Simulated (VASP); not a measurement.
# HfZn (Pm-3m) in VASP: a series of runs, part 2 of 2

VASP 6.6.1. The steps go on from the part before.

## (6) Single point, PBEsol

Contents of INCAR:

```
SYSTEM = HfZn
ALGO = Normal
EDIFF = 1E-6
ENCUT = 500
GGA = PS
GGA_COMPAT = .False.
ISIF = 2
ISMEAR = 1
LASPH = .True.
LCHARG = .True.
LELF = .True.
LREAL = .False.
LVHAR = .True.
LWAVE = .False.
NBANDS = 18
NELM = 120
PREC = Accurate
SIGMA = 0.3
```

Contents of KPOINTS:

```
k-points
0
Gamma
  7 7 7
  0 0 0
```

Contents of POSCAR:

```
HfZn
1.0
    3.2751000000      0.0000000000      0.0000000000
    0.0000000000      3.2751000000      0.0000000000
    0.0000000000      0.0000000000      3.2751000000
Hf Zn
1 1
Direct
    0.5000000000      0.5000000000      0.5000000000
    0.0000000000      0.0000000000      0.0000000000
```

Potentials or basis: VASP PAW PBE potentials, release 64 (Hf_pv, Zn).

Launch:

```
> cat potpaw_PBE.64/Hf_pv/POTCAR potpaw_PBE.64/Zn/POTCAR > POTCAR
> mpirun -np 1 vasp_std > vasp.out
```

OUTCAR:

```text
SYSTEM = HfZn
   EDIFF = 1E-6
   ENCUT = 500
   GGA = PS
   ISIF = 2
   ISMEAR = 1
   LASPH = .True.
   LREAL = .False.
   NELM = 120
   PREC = Accurate

 ion  position               nearest neighbor table
   1  0.500  0.500  0.500-   2 2.84   2 2.84   2 2.84   2 2.84   2 2.84   2 2.84   2 2.84   2 2.84

   2  0.000  0.000  0.000-   1 2.84   1 2.84   1 2.84   1 2.84   1 2.84   1 2.84   1 2.84   1 2.84

  LATTYP: Found a simple cubic cell.
 ALAT       =     3.2751000000

  Lattice vectors:

 A1 = (   3.2751000000,   0.0000000000,   0.0000000000)
 A2 = (   0.0000000000,   3.2751000000,   0.0000000000)
 A3 = (   0.0000000000,   0.0000000000,   3.2751000000)

Analysis of symmetry for initial positions (statically):
=====================================================================
 Subroutine PRICEL returns:
 Original cell was already a primitive cell.

 Routine SETGRP: Setting up the symmetry group for a
 simple cubic supercell.

 Subroutine GETGRP returns: Found 48 space group operations
 (whereof 48 operations were pure point group operations)
 out of a pool of 48 trial point group operations.

[... 155 lines left out ...]

  energy without entropy =      -12.53192800  energy(sigma->0) =      -12.52265740

 E-fermi :   4.3344     XC(G=0): -11.8648

 val. band max:        4.1411246455   @ k =   0.4286   0.1429   0.1429
 cond. band min:       4.5224627299   @ k =   0.4286   0.4286   0.0000
 fundamental gap:      0.3813380845
 Fermi energy:         4.3343624555

 k-point     1 :       0.0000    0.0000    0.0000
  band No.  band energies     occupation
      1     -26.2083      2.00000
      2     -26.2083      2.00000
      3     -26.2083      2.00000
      4      -4.6707      2.00000
      5      -3.2073      2.00000
      6      -3.2073      2.00000
[... 397 lines left out ...]
      5      -3.0108      2.00000
      6      -3.0108      2.00000
[... 10 lines left out ...]
     17      11.6617      0.00000
     18      14.2396      0.00000

------------------------ aborting loop because EDIFF is reached ----------------------------------------

  FORCE on cell =-STRESS in cart. coord.  units (eV):
  Direction    XX          YY          ZZ          XY          YZ          ZX
  --------------------------------------------------------------------------------------
  -------------------------------------------------------------------------------------
  Total       -0.5403042     -0.5403042     -0.5403042      0.0000000     -0.0000000      0.0000000
  in kB      -24.6419588    -24.6419588    -24.6419588      0.0000000     -0.0000000      0.0000000
  external PRESSURE =     -24.6419588 kB  Pullay stress =       0.0000000 kB

 VOLUME and BASIS-vectors are now :
 -----------------------------------------------------------------------------
  energy-cutoff  :      500.00
  volume of cell :       35.13
      direct lattice vectors                 reciprocal lattice vectors
     3.275100000  0.000000000  0.000000000     0.305334188  0.000000000  0.000000000
     0.000000000  3.275100000  0.000000000     0.000000000  0.305334188  0.000000000
     0.000000000  0.000000000  3.275100000     0.000000000  0.000000000  0.305334188

 POSITION                                       TOTAL-FORCE (eV/Angst)
 -----------------------------------------------------------------------------------
      1.63755      1.63755      1.63755         0.000000      0.000000      0.000000
      0.00000      0.00000      0.00000         0.000000      0.000000      0.000000
 -----------------------------------------------------------------------------------
    total drift:                                0.000000      0.000000     -0.000000

  FREE ENERGIE OF THE ION-ELECTRON SYSTEM (eV)
  ---------------------------------------------------
  free  energy   TOTEN  =       -12.5180221017 eV

  energy  without entropy=      -12.5319279973  energy(sigma->0) =      -12.52265740
```

OSZICAR:

```text
N       E                     dE             d eps       ncg     rms          rms(c)
DAV:   1     0.893375542402E+02    0.89338E+02   -0.11843E+04   736   0.151E+03
DAV:   2    -0.872918091535E+01   -0.98067E+02   -0.95145E+02   772   0.292E+02
DAV:   3    -0.131560308755E+02   -0.44268E+01   -0.43701E+01   880   0.571E+01
DAV:   4    -0.132045859267E+02   -0.48555E-01   -0.48503E-01   846   0.553E+00
DAV:   5    -0.132049720260E+02   -0.38610E-03   -0.38607E-03   858   0.498E-01    0.468E+01
DAV:   6    -0.126368785961E+02    0.56809E+00   -0.15697E+00   874   0.229E+01    0.274E+01
DAV:   7    -0.125708471686E+02    0.66031E-01   -0.92802E-01   884   0.113E+01    0.565E+00
DAV:   8    -0.125233654593E+02    0.47482E-01   -0.17913E-01   846   0.776E+00    0.124E+00
DAV:   9    -0.125181626503E+02    0.52028E-02   -0.42016E-02   780   0.145E+00    0.593E-01
DAV:  10    -0.125180190842E+02    0.14357E-03   -0.16106E-03   836   0.333E-01    0.153E-01
DAV:  11    -0.125180221716E+02   -0.30874E-05   -0.46065E-05   968   0.693E-02    0.628E-02
DAV:  12    -0.125180221017E+02    0.69893E-07   -0.51379E-06   828   0.186E-02
   1 F= -.12518022E+02 E0= -.12522657E+02  d E =0.139059E-01
```

stdout:

```text
POSCAR found type information on POSCAR HfZn
 POSCAR found :  2 types and       2 ions
 scaLAPACK will be used
 -----------------------------------------------------------------------------
|                                                                             |
|                                                                             |
|     You enforced a specific xc type in the INCAR file but a different       |
|     I HOPE YOU KNOW WHAT YOU ARE DOING!                                     |
|                                                                             |
 -----------------------------------------------------------------------------

 LDA part: xc-table for (Slater+PW92), standard interpolation
 POSCAR, INCAR and KPOINTS ok, starting setup
 FFT: planning ... GRIDC
 FFT: planning ... GRID_SOFT
 FFT: planning ... GRID
 WAVECAR not read
 entering main loop
```

Run time: 4.9 s. Hardware: 1 thread of Intel Xeon 6975P-C (Granite Rapids), shared host; peak memory 0.14 GiB.

Results:

| Quantity | Value |
| --- | --- |
| Free energy | -12.5180 eV |
| Pressure | -2.5 GPa |
| Band gap on the k mesh | 0.38 eV (least direct gap 0.51 eV) |

Levels at points of the mesh, in eV from the valence-band top:
| k point | band 9 | band 10 | band 11 | band 12 | band 13 | band 14 |
| --- | --- | --- | --- | --- | --- | --- |
| (0.00, 0.00, 0.00) | -6.97 | -0.65 | -0.65 | 4.42 | 4.42 | 4.42 |

Caveat: the PAW data sets were made with another functional, which shifts forces and pressure a little; spin-orbit coupling is left out, which moves the levels of the heavy elements; an odd mesh through Γ misses points on the zone boundary, where band edges can lie.

## (7) Single point, PBEsol

Contents of INCAR:

```
PREC = Accurate
ENCUT = 500
EDIFF = 1E-6
ISMEAR = 1
SIGMA = 0.3
LREAL = F
LASPH = T
NELM = 120
ALGO = Normal
ISIF = 2
LWAVE = F
LCHARG = F
GGA = PS
NBANDS = 18
GGA_COMPAT = F
```

Contents of KPOINTS:

```
Automatic mesh
0
Gamma
  8 8 8
```

POSCAR is that of step 6.

Launch:

```
> cat potpaw_PBE.64/Hf_pv/POTCAR potpaw_PBE.64/Zn/POTCAR > POTCAR
> mpirun -np 1 vasp_std > vasp.out
```

Wall time 6.1 s (1 thread of Intel Xeon 6975P-C (Granite Rapids), shared host); peak memory 0.15 GiB.

It converged, with:

```
Free energy            : -12.5234 eV
Pressure               : -2.4 GPa
Band gap on the k mesh : zero (bands 11 and 12 overlap by 0.76 eV)
```

Levels at points of the mesh, in eV from the Fermi level:
```
           k point  band 8  band 9  band 10  band 11  band 12  band 13  band 14  band 15
(0.00, 0.00, 0.00)   -7.14   -7.14    -0.82    -0.82     4.24     4.24     4.24     5.49
(0.50, 0.00, 0.00)   -7.09   -5.15    -4.61    -0.51     0.92     0.92     4.33     5.83
(0.50, 0.50, 0.00)   -6.90   -4.55    -0.81    -0.67    -0.67     2.54     2.54     5.89
(0.50, 0.50, 0.50)   -6.89   -2.89    -2.89    -2.89     0.52     5.56     5.56     5.56
```

Caveat: the PAW data sets were made with another functional, which shifts forces and pressure a little; spin-orbit coupling is left out, which moves the levels of the heavy elements.

## (8) Summary

```tsv
k mesh	smearing	gap on the mesh (eV)	pressure (GPa)
2 × 2 × 2	methfessel-paxton 0.3 eV	none	1.6
3 × 3 × 3	methfessel-paxton 0.158 eV	1.29	-3.4
4 × 4 × 4	methfessel-paxton 0.3 eV	none	-1.8
6 × 6 × 6	methfessel-paxton 0.3 eV	none	-2.4
7 × 7 × 7	methfessel-paxton 0.3 eV	0.38	-2.5
8 × 8 × 8	methfessel-paxton 0.3 eV	none	-2.4
```

Alike in all rows: task single point; level PBEsol; potentials or basis VASP PAW PBE potentials, release 64 (Hf_pv, Zn); no spin polarisation; cell as given; cutoff (eV) 500.

Caveats: some runs use coarse meshes; the PAW data sets were made with another functional, which shifts forces and pressure a little; spin-orbit coupling is left out, which moves the levels of the heavy elements; an odd mesh through Γ misses points on the zone boundary, where band edges can lie (at least some runs).

Absolute energies hang on the potentials; compare differences alone.

The gap in the log of VASP goes by the Fermi energy; the results here count the filled bands.